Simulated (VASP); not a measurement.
# LiHf4Si4O16 (a cell with a defect) in VASP: notebook

The runs below take LiHf4Si4O16 (a cell with a defect) through single point, with PBE.

All numbers are computed with VASP 6.6.1; they aren't measurements. Logs are shortened: lines on timing, memory, paths and dates and some standing lists are left out, and cuts for length are marked.

### 1 The cell of the first run

The cell holds a defect, 25 atoms: a = 6.647 Å, b = 6.647 Å, c = 6.015 Å, α = 90.00°, β = 90.00°, γ = 90.00°.

### 2 Single point, PBE

File INCAR:

```
PREC = Accurate
ENCUT = 650
EDIFF = 1E-6
ISMEAR = -1
SIGMA = 0.01
LREAL = Auto
LASPH = T
NELM = 120
ALGO = Normal
ISIF = 2
LWAVE = F
LCHARG = F
GGA = PE
NBANDS = 96
NELECT = 154.0
GGA_COMPAT = F
ISYM = -1
```

File KPOINTS:

```
explicit points
1
Reciprocal
  0.25000000   0.25000000   0.25000000 1
```

File POSCAR:

```
LiHf4Si4O16
1.0
    6.6465279200      0.0000000000      0.0000000000
    0.0000000000      6.6465279200      0.0000000000
    0.0000000000      0.0000000000      6.0147349600
Hf Si O Li
4 4 16 1
Direct
    0.0014091816     -0.0025403763     -0.0083353001
    0.4951270474      0.5034078960      0.5073495297
    0.0136458109      0.5140011520      0.2491286329
    0.4996736754      0.0002913789      0.7493921944
   -0.0041098820      0.4978353654      0.7492113234
    0.4854254910     -0.0129175192      0.2494810352
    0.0011053013      0.0023224467      0.4998232084
    0.5017862777      0.5018644482     -0.0010483880
    0.0027071722      0.8215461845      0.3152857930
    0.4993096495      0.3165699408      0.8183586560
    0.1829735401      0.5020647065      0.5702854771
    0.6796355848      0.0038703527      0.0771767150
    0.3103366019     -0.0059399647      0.0632627106
    0.8142633882      0.4987391061      0.5646734876
   -0.0037039853      0.1888333942      0.3193453743
    0.5039111470      0.6869309855      0.8211275572
    0.3199248517      0.5026005692      0.1821373671
    0.8147867954     -0.0001705643      0.6792095568
   -0.0011698855      0.6840173541      0.9292059752
    0.5009542009      0.1804546195      0.4233074537
   -0.0036192580      0.3153303268      0.9327431960
    0.4913847299      0.8111655650      0.4347165010
    0.1852948583      0.0029282324      0.6786510397
    0.6872693419      0.4957914240      0.1805287887
    0.7325007474      0.2334970254      0.2523134910
```

Potentials or basis: VASP PAW PBE potentials, release 64 (Hf_pv, Si, O, Li_sv).

Launch:

```sh
cat potpaw_PBE.64/Hf_pv/POTCAR potpaw_PBE.64/Si/POTCAR potpaw_PBE.64/O/POTCAR potpaw_PBE.64/Li_sv/POTCAR > POTCAR
mpirun -np 1 vasp_std > vasp.out
```

OUTCAR:

```text
PREC = Accurate
   ENCUT = 650
   EDIFF = 1E-6
   ISMEAR = -1
   LREAL = Auto
   LASPH = T
   NELM = 120
   ISIF = 2
   GGA = PE
   NELECT = 154.0
   ISYM = -1

 ion  position               nearest neighbor table
   1  0.001  0.997  0.992-  13 2.10  19 2.12  21 2.14  12 2.20  23 2.24  18 2.25   9 2.27  15 2.35
                            25 2.85   7 2.96   7 3.06   3 3.57   4 3.62   4 3.64   3 3.77
   2  0.495  0.503  0.507-  22 2.09  11 2.11  14 2.15  20 2.21  10 2.25  16 2.25  17 2.28  24 2.34
                            25 2.84   8 2.96   8 3.06   3 3.56   4 3.61   4 3.65   3 3.78
   3  0.014  0.514  0.249-  17 2.08   9 2.08  15 2.21  24 2.21  19 2.23  11 2.24  14 2.32  21 2.32
                            25 2.64   5 3.01   5 3.01   2 3.56   1 3.57   1 3.77   2 3.78
   4  0.500  0.000  0.749-  16 2.13  23 2.13  18 2.14  10 2.14  13 2.27  22 2.27  20 2.30  12 2.31
                             6 3.01   6 3.01   2 3.61   1 3.62   1 3.64   2 3.65
   5  0.996  0.498  0.749-  14 1.64  21 1.64  19 1.64  11 1.64   3 3.01   3 3.01
   6  0.485  0.987  0.249-  22 1.62  13 1.62  12 1.66  20 1.66  25 2.32   4 3.01   4 3.01
   7  0.001  0.002  0.500-  23 1.63   9 1.64  18 1.64  15 1.65  25 2.79   1 2.96   1 3.06
   8  0.502  0.502  0.999-  16 1.63  17 1.64  10 1.64  24 1.65  25 2.80   2 2.96   2 3.06
   9  0.003  0.822  0.315-   7 1.64   3 2.08   1 2.27
  10  0.499  0.317  0.818-   8 1.64   4 2.14   2 2.25
  11  0.183  0.502  0.570-   5 1.64   2 2.11   3 2.24
  12  0.680  0.004  0.077-   6 1.66  25 1.89   1 2.20   4 2.31
  13  0.310  0.994  0.063-   6 1.62   1 2.10   4 2.27
  14  0.814  0.499  0.565-   5 1.64   2 2.15   3 2.32
  15  0.996  0.189  0.319-   7 1.65  25 1.82   3 2.21   1 2.35
  16  0.504  0.687  0.821-   8 1.63   4 2.13   2 2.25
  17  0.320  0.503  0.182-   8 1.64   3 2.08   2 2.28
  18  0.815  1.000  0.679-   7 1.64   4 2.14   1 2.25
  19  0.999  0.684  0.929-   5 1.64   1 2.12   3 2.23
  20  0.501  0.180  0.423-   6 1.66  25 1.88   2 2.21   4 2.30
  21  0.996  0.315  0.933-   5 1.64   1 2.14   3 2.32
  22  0.491  0.811  0.435-   6 1.62   2 2.09   4 2.27
  23  0.185  0.003  0.679-   7 1.63   4 2.13   1 2.24
  24  0.687  0.496  0.181-   8 1.65  25 1.82   3 2.21   2 2.34
  25  0.733  0.233  0.252-  24 1.82  15 1.82  20 1.88  12 1.89   6 2.32   3 2.64   7 2.79   8 2.80
                             2 2.84   1 2.85

IMPORTANT INFORMATION: All symmetrisations will be switched off!
NOSYMM: (Re-)initialisation of all symmetry stuff for point group C_1.

----------------------------------------------------------------------------------------

                                     Primitive cell

  volume of cell :     265.7089

  direct lattice vectors                    reciprocal lattice vectors
     6.646527920  0.000000000  0.000000000     0.150454495  0.000000000  0.000000000
     0.000000000  6.646527920  0.000000000     0.000000000  0.150454495  0.000000000
     0.000000000  0.000000000  6.014734960     0.000000000  0.000000000  0.166258365

  length of vectors
     6.646527920  6.646527920  6.014734960     0.150454495  0.150454495  0.166258365

  position of ions in fractional coordinates (direct lattice)
[... 100 lines left out ...]
   IALGO  =     38    algorithm
   IMIX   =      4    mixing-type and parameters
     AMIX     =   0.40;   BMIX     =  1.00
     AMIX_MAG =   1.60;   BMIX_MAG =  1.00
  volume/ion in A,a.u.               =      10.63        71.72
  Fermi-wavevector in a.u.,A,eV,Ry     =   1.364938  2.579359 25.348423  1.863057
  Thomas-Fermi vector in A             =   2.491210
   LORBIT       =      0    0 simple, 1 ext, 2 COOP (PROOUT), +10 PAW based schemes
   GGA     = PE    functional components
   LHFCALC =     F    Hartree Fock is set to
   AEXX    =    0.0000 exact exchange contribution
   IVDW    =     0    specifies the selected vdW correction
   LEPSILON=     F    determine dielectric tensor
   LRPA    =     F    only Hartree local field effects (RPA)
 non-spin polarized calculation
  energy-cutoff  :      650.00
  volume of cell :      265.71
 maximum number of plane-waves:     10002
 NGX is ok and might be reduce to    56
   NGX = 27   NGY = 27   NGZ = 25

 number of electron     153.9999998 magnetization

 Free energy of the ion-electron system (eV)
  ---------------------------------------------------
  ext. energy  EPLUGINS =         0.00000000
  ---------------------------------------------------
  free energy    TOTEN  =      -226.04482184 eV

  energy without entropy =     -226.04482184  energy(sigma->0) =     -226.04482184

 E-fermi :   3.2527     XC(G=0): -10.9962

 val. band max:        3.0034832203   @ k =   0.2500   0.2500   0.2500
 cond. band min:       8.6659605074   @ k =   0.2500   0.2500   0.2500
 fundamental gap:      5.6624772870
 Fermi energy:         3.2527079936

 k-point     1 :       0.2500    0.2500    0.2500
  band No.  band energies     occupation
      1     -39.3846      2.00000
      2     -26.1717      2.00000
      3     -26.1521      2.00000
      4     -26.1233      2.00000
      5     -26.1081      2.00000
      6     -26.0886      2.00000
[... 81 lines left out ...]
     88      10.2218      0.00000
     89      10.3642      0.00000
 [bands above 89 left out]

------------------------ aborting loop because EDIFF is reached ----------------------------------------

  FORCE on cell =-STRESS in cart. coord.  units (eV):
  Direction    XX          YY          ZZ          XY          YZ          ZX
  --------------------------------------------------------------------------------------
  -------------------------------------------------------------------------------------
  Total       -6.3562704     -6.3284901     -9.2731280      0.4682418      0.1834557      0.8938555
  in kB      -38.3271729    -38.1596628    -55.9153019      2.8234142      1.1062049      5.3897888
  external PRESSURE =     -44.1340459 kB  Pullay stress =       0.0000000 kB

 VOLUME and BASIS-vectors are now :
 -----------------------------------------------------------------------------
  energy-cutoff  :      650.00
  volume of cell :      265.71
      direct lattice vectors                 reciprocal lattice vectors
     6.646527920  0.000000000  0.000000000     0.150454495  0.000000000  0.000000000
     0.000000000  6.646527920  0.000000000     0.000000000  0.150454495  0.000000000
     0.000000000  0.000000000  6.014734960     0.000000000  0.000000000  0.166258365

 POSITION                                       TOTAL-FORCE (eV/Angst)
 -----------------------------------------------------------------------------------
      0.00937      6.62964      5.96460         0.033453     -0.018126     -0.013161
      3.29088      3.34591      3.05157        -0.022602      0.039899      0.023941
      0.09070      3.41632      1.49844         0.034786      0.035846     -0.000483
      3.32110      0.00194      4.50740        -0.018003     -0.014224     -0.000121
      6.61921      3.30888      4.50631         0.010858      0.000998      0.001973
      3.22639      6.56067      1.50056        -0.011966     -0.015000     -0.008008
[... 17 lines left out ...]
      4.56795      3.29529      1.08583         0.093118      0.029605      0.094101
      4.86859      1.55194      1.51760         0.007935      0.003646      0.003551
 -----------------------------------------------------------------------------------
    total drift:                                0.001113     -0.012471     -0.002981

  FREE ENERGIE OF THE ION-ELECTRON SYSTEM (eV)
  ---------------------------------------------------
  free  energy   TOTEN  =      -226.0448218417 eV

  energy  without entropy=     -226.0448218417  energy(sigma->0) =     -226.04482184
```

stdout:

```text
POSCAR found type information on POSCAR HfSiO Li
 POSCAR found :  4 types and      25 ions
 scaLAPACK will be used
 LDA part: xc-table for (Slater+PW92), standard interpolation
 POSCAR, INCAR and KPOINTS ok, starting setup
 FFT: planning ... GRIDC
 FFT: planning ... GRID_SOFT
 FFT: planning ... GRID
 WAVECAR not read
 entering main loop
 the old and the new charge density differ
 old charge density:   155.00000 new  154.00000
    0.954E+01
```

Wall time 77 s (1 thread of AMD EPYC 7R13 (Zen 3), shared host); peak memory 0.36 GiB.

Results:

```
Free energy   : -226.0448 eV
Largest force : 0.196 eV/Å
```

Forces on the atoms (eV/Å):
```
Hf   0.033 -0.018 -0.013
Hf  -0.023  0.040  0.024
Hf   0.035  0.036  0.000
Hf  -0.018 -0.014  0.000
Si   0.011  0.001  0.002
Si  -0.012 -0.015 -0.008
Si   0.013 -0.002 -0.003
Si  -0.002  0.003 -0.003
O    0.006 -0.141 -0.135
O   -0.002 -0.111 -0.130
O    0.124  0.003 -0.135
O    0.099 -0.015 -0.136
O   -0.135  0.004 -0.136
O   -0.124  0.002 -0.112
O    0.029  0.100 -0.102
O   -0.007  0.123 -0.141
O   -0.139  0.006  0.133
O   -0.117  0.001  0.134
O    0.007  0.125  0.140
O   -0.011  0.101  0.129
O    0.003 -0.125  0.119
O    0.008 -0.136  0.138
O    0.120 -0.002  0.137
O    0.093  0.030  0.094
Li   0.008  0.004  0.004
```

Levels at points of the mesh, in eV from the Fermi level:
```tsv
k point	band 74	band 75	band 76	band 77	band 78	band 79	band 80	band 81
(0.25, 0.25, 0.25)	-0.61	-0.56	-0.49	-0.25	5.41	5.55	5.60	5.75
```

Caveat: the cell carries a net charge on a neutralising background, which shifts energy and pressure; the cell is charged against a uniform background, so pressure and absolute levels hang on convention; spin-orbit coupling is left out, which moves the levels of the heavy elements.

### 3 Single point, PBE

File INCAR:

```
SYSTEM = LiHf4Si4O16
ALGO = Normal ; EDIFF = 1E-6
ENCUT = 650 ; GGA = PE
GGA_COMPAT = .False. ; ISIF = 2
ISMEAR = -1 ; ISYM = -1
LASPH = .True. ; LCHARG = .True.
LELF = .True. ; LREAL = Auto
LVHAR = .True. ; LWAVE = .False.
NBANDS = 96 ; NELECT = 154.0
NELM = 120 ; PREC = Accurate
SIGMA = 0.01
```

KPOINTS is that of step 2.

File POSCAR:

```
LiHf4Si4O16
1.0
    6.6465279200      0.0000000000      0.0000000000
    0.0000000000      6.6465279200      0.0000000000
    0.0000000000      0.0000000000      6.0147349600
Hf Si O Li
4 4 16 1
Direct
   -0.0002151647      0.0003108463     -0.0002381927
    0.4856150534      0.5145283174      0.4996770463
    0.0038701999      0.5021314387      0.2418252250
    0.4979063152     -0.0038169181      0.7576583798
   -0.0024653998      0.5017067259      0.7501468441
    0.4984730854      0.0026552991      0.2493168755
    0.0137137801     -0.0136655627      0.4997372456
    0.5030862758      0.4970190994     -0.0002992555
    0.0081328605      0.8111379446      0.3135209481
    0.5030912182      0.3154122096      0.8151261752
    0.1792380293      0.5029494083      0.5667672099
    0.6844098134      0.0000899369      0.0695409013
    0.3141635263      0.0046766366      0.0705902678
    0.8119097508      0.4969466596      0.5687000962
   -0.0025609765      0.1803153657      0.3269590852
    0.4997854845      0.6840017744      0.8206473734
    0.3160905337      0.5001310527      0.1787512710
    0.8197743160      0.0023892518      0.6725865581
   -0.0043747599      0.6859523388      0.9289185156
    0.5034228231      0.1882471003      0.4307579173
   -0.0001282444      0.3156908568      0.9298447517
    0.4970226369      0.8209267232      0.4326617489
    0.1889439657     -0.0078980911      0.6859258057
    0.6846986406      0.4972828679      0.1842554542
    0.7665829276      0.2335872812      0.5002865577
```

Potentials or basis: VASP PAW PBE potentials, release 64 (Hf_pv, Si, O, Li_sv).

Launch:

```sh
cat potpaw_PBE.64/Hf_pv/POTCAR potpaw_PBE.64/Si/POTCAR potpaw_PBE.64/O/POTCAR potpaw_PBE.64/Li_sv/POTCAR > POTCAR
mpirun -np 1 vasp_std > vasp.out
```

Wall time 78 s (1 thread of AMD EPYC 7R13 (Zen 3), shared host); peak memory 0.36 GiB.

It converged, with:

```yaml
Free_energy: -226.0542 eV
Largest_force: 0.191 eV/Å
```

Forces on the atoms (eV/Å):
```
Hf   0.011 -0.012 -0.002
Hf  -0.041  0.041 -0.001
Hf   0.024  0.033 -0.021
Hf  -0.032 -0.024  0.020
Si   0.008  0.005  0.002
Si  -0.005 -0.009 -0.001
Si   0.005 -0.005 -0.001
Si  -0.006  0.006  0.001
O   -0.005 -0.137 -0.133
O   -0.002 -0.123 -0.118
O    0.135  0.008 -0.131
O    0.119  0.000 -0.132
O   -0.121 -0.004 -0.137
O   -0.096  0.031 -0.098
O    0.012  0.099 -0.129
O   -0.005  0.122 -0.139
O   -0.123  0.004  0.138
O   -0.099 -0.012  0.131
O    0.005  0.122  0.137
O   -0.033  0.099  0.099
O    0.001 -0.119  0.133
O   -0.006 -0.138  0.132
O    0.135  0.005  0.132
O    0.122  0.000  0.119
Li  -0.006  0.009  0.001
```

Levels at points of the mesh, in eV from the Fermi level:
```
           k point  band 74  band 75  band 76  band 77  band 78  band 79  band 80  band 81
(0.25, 0.25, 0.25)    -0.72    -0.64    -0.61    -0.34     5.30     5.47     5.52     5.61
```

Caveat: the cell carries a net charge on a neutralising background, which shifts energy and pressure; the cell is charged against a uniform background, so pressure and absolute levels hang on convention; spin-orbit coupling is left out, which moves the levels of the heavy elements.

[end of part 1 of 2]
